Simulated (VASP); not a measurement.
# EuZn2Sb2 with optB86b-vdW + U: from relaxation to properties, part 2 of 2

Aim: relax EuZn2Sb2 with optB86b-vdW + U, compute its properties on that cell and hold them against experiment. The start is a computed cell from the Materials Project.

VASP 6.6.1, plane waves and PAW; the level of theory is named at each step.

Still holding for the runs below: The cell holds one magnetic atom, so no antiferromagnetic order fits into it.

So far. Step 3 (Density, ELF and potential (optB86b-vdW + U)): In this run the pressure is -0.02 GPa, small enough to go on. Step 4 (Bands along the symmetry lines (optB86b-vdW + U)): There is no gap at this level. The relaxed cell has a = 4.525, c = 7.504 Å (conventional setting).

## (5) Total and projected DOS (optB86b-vdW + U)

Here the states are counted by energy and projected on the atoms. The mesh is finer than in the run before.

Input file INCAR:

```
SYSTEM = EuZn2Sb2
PREC = Accurate
ENCUT = 450
EDIFF = 1E-06
NELM = 150
ISMEAR = -5
SIGMA = 0.2
LREAL = .FALSE.
ALGO = Normal
GGA = MK
AGGAC = 0
LUSE_VDW = .TRUE.
PARAM1 = 0.1234
PARAM2 = 1
LASPH = .TRUE.
NBANDS = 43
ISPIN = 2
MAGMOM = 6.76 -0.009 -0.009 -0.02 -0.02
LDAU = .TRUE.
LDAUTYPE = 2
LDAUL = 3 -1 -1
LDAUU = 7 0 0
LDAUJ = 0 0 0
LDAUPRINT = 1
LMAXMIX = 6
AMIX = 0.2
BMIX = 1E-04
AMIX_MAG = 0.8
BMIX_MAG = 1E-04
LORBIT = 11
LWAVE = .FALSE.
LCHARG = .FALSE.
KPAR = 4
NEDOS = 2001
```

Input file POSCAR:

```
EuZn2Sb2
1.0
    4.5248177911      0.0000000000      0.0000000000
   -2.2624088956      3.9186071547      0.0000000000
    0.0000000000      0.0000000000      7.5037452464
Eu Zn Sb
1 2 2
Direct
    0.0000000000      0.0000000000      0.0000000000
    0.6666666700      0.3333333300      0.3617617069
    0.3333333300      0.6666666700      0.6382382931
    0.6666666700      0.3333333300      0.7344630356
    0.3333333300      0.6666666700      0.2655369644
```

Input file KPOINTS:

```
Automatic mesh
0
Gamma
9 9 5
0 0 0
```

Potentials, in the order of the species: Eu, Zn and Sb (PBE family, release 64).

On the command line:

```console
$ mpirun -np 4 vasp_std
```

Wall time 5.4 min (4 MPI ranks of AMD EPYC 7R43, shared host); peak memory 3.2 GiB; 22 min of CPU time.

Flat bands give spikes narrower than the energy grid here, so the curve is not tabled. With tetrahedra the forces and stress of a metal are not exact derivatives of the energy.

Numbers from this step:

```
SCF cycles                                        : 18
irreducible k-points                              : 50
free energy (TOTEN)                               : -9.897 eV
Fermi energy                                      : 4.196 eV
pressure                                          : -0.04130 GPa
moment of the cell, from the last line of the log : 6.995 μB
DOS at the Fermi level                            : 0.1099 states/eV/cell
```

The finer mesh and the other smearing move the Fermi level by +0.21 eV from the 6×6×3 run, one measure of the sampling error in the zero of the bands above.

## (6) Vibrations at Γ (optB86b-vdW + U)

Zone-centre modes test whether the atoms sit at a minimum within this cell. IBRION = 6 takes the force constants from differences of forces between displaced cells, so the forces must be tight.

INCAR, as its differences from that of step 5:

```diff
@@ -3,5 +3,5 @@
 ENCUT = 450
-EDIFF = 1E-06
+EDIFF = 1E-08
 NELM = 150
-ISMEAR = -5
+ISMEAR = 1
 SIGMA = 0.2
@@ -15,3 +15,3 @@
 LASPH = .TRUE.
-NBANDS = 43
+NBANDS = 34
 ISPIN = 2
@@ -33,2 +33,6 @@
 KPAR = 4
-NEDOS = 2001
+IBRION = 6
+NFREE = 2
+POTIM = 0.015
+ISIF = 2
+NSW = 1
```

POSCAR is that of step 5.

Input file KPOINTS:

```
Automatic mesh
0
Gamma
8 8 4
0 0 0
```

On the command line:

```console
$ mpirun -np 4 vasp_std
```

Elapsed: 60 min, on 4 MPI ranks; peak memory 5.5 GiB; 4 h of CPU time.

The last energy, forces, stress and levels in OUTCAR belong to the last displaced cell, not to the cell of POSCAR. DFT+U on an f shell has many metastable occupations, and no search among them was made.

Numbers from this step:

| Quantity | Value |
| --- | --- |
| bands | 34 |
| irreducible k-points | 35 |
| pressure of the cell | -0.01012 GPa |
| largest force of the cell | 0.02028 eV/Å |

Modes at Γ, with each element's share of the kinetic energy:

```csv
mode,frequency (cm⁻¹),symmetry,Eu %,Zn %,Sb %
1,-0.4,acoustic,29,25,46
2,-0.4,acoustic,29,25,46
3,-0.1,acoustic,29,25,46
4,43.3,Eg,0,40,60
5,43.3,Eg,0,40,60
6,83.6,Eu,69,19,12
7,83.6,Eu,69,19,12
8,90.3,A1g,0,73,27
9,102.6,A2u,64,0,36
10,136.4,A1g,0,27,73
11,136.7,A2u,8,75,18
12,161.7,Eu,2,57,42
13,161.7,Eu,2,57,42
14,169.3,Eg,0,60,40
15,169.3,Eg,0,60,40
```

Displacements in mode 4 (43.3 cm⁻¹), the largest set to 1:
```
Eu1  0.00  0.00  0.00
Zn2  1.00  0.21  0.00
Zn3 -1.00 -0.21  0.00
Sb4 -0.91 -0.19  0.00
Sb5  0.91  0.19  0.00
```

Displacements in mode 14 (169.3 cm⁻¹), the largest set to 1:
```
Eu1  0.00  0.00  0.00
Zn2  1.00  0.21  0.00
Zn3 -1.00 -0.21  0.00
Sb4  0.59  0.13  0.00
Sb5 -0.59 -0.13  0.00
```

The three acoustic modes lie within 0.4 cm⁻¹ of zero, and all others are real. By the characters of their eigenvectors the optical modes sort into (cm⁻¹) Raman active: Eg 43, A1g 90, A1g 136, Eg 169; infrared active: Eu 84, A2u 103, A2u 137, Eu 162. With a centre of inversion no mode is active in both.

## (7) What came out

```json
{"relaxed volume": "26.61 Å³/atom", "relaxed conventional cell a, b, c": "4.525, 4.525, 7.504 Å; angles 90.0, 90.0, 120.0°", "space group after relaxing, within 0.02 Å": "P-3m1 (No. 164)", "moment of the cell (6×6×3 mesh)": "6.99 μB", "largest site moment (6×6×3 mesh)": "6.76 μB on Eu1", "band gap": "none, a metal", "DOS at the Fermi level": "0.110 states/eV/cell", "highest zone-centre mode": "169 cm⁻¹"}
```

In words: With optB86b-vdW + U, EuZn2Sb2 relaxes to 26.61 Å³/atom in space group P-3m1, comes out as a metal and keeps moments of up to 6.76 μB (6×6×3 mesh). Bands along the symmetry lines (optB86b-vdW + U), spin up: Of the bands kept, 3 cross the Fermi level on this path. Bands along the symmetry lines (optB86b-vdW + U), spin down: Of the bands kept, 3 cross the Fermi level on this path. Vibrations at Γ (optB86b-vdW + U): The highest mode in this list at Γ, 169.3 cm⁻¹, has its largest share on Zn (60 % of the kinetic energy). Spin-orbit coupling is left out, and with elements this heavy it would split and shift bands near the Fermi level. The k-sampling is coarse for a metal, so the Fermi level, moments, pressures and the shape of the cell carry errors. Only the typed magnetic starts were tried, so the magnetic ground state may differ and with it the other results. Only ferromagnetic starts were used, while the crystal orders antiferromagnetically, so what depends on the order belongs to another state. Modes at Γ alone can't show that the crystal is stable at other wave vectors. No search among competing phases was made, and a listed structure need not be the one stable at ambient conditions. All values are for a static lattice at zero temperature.

Comparison with the measured values:

```
              quantity  measured  optB86b-vdW, DFT+U
lattice constant a (Å)    4.4852      4.525 (+0.9 %)
lattice constant c (Å)     7.593      7.504 (-1.2 %)
```

Measured values from arxiv:1202.4004 (2012).

Verdict: The lattice constant a is off by +0.9 %. The lattice constant c is off by -1.2 %. The runs are ferromagnetic and the sample is antiferromagnetic, so the match is not graded. Zero-point motion and thermal expansion (measured at up to 173 K) are not in the computed lattice constants.

[Lines on the potential files, build, host, timing and source positions are cut from VASP's logs without a mark.]

[Logs are printed without paths, hosts, clocks, repeated set-up lines and the standing remarks that a program may print on its own settings, such as how far it seeks lower states.]

[Hosts, paths, dates, database ids (printed as entryN), source tags and the programs' standing remarks are cut or masked in the printed files.]

[A measured line is paired with the nearest computed mode of its activity, which favours agreement.]

[In band tables of VASP the shares of atoms and orbitals are scaled to a sum of 1 inside the atoms' spheres.]
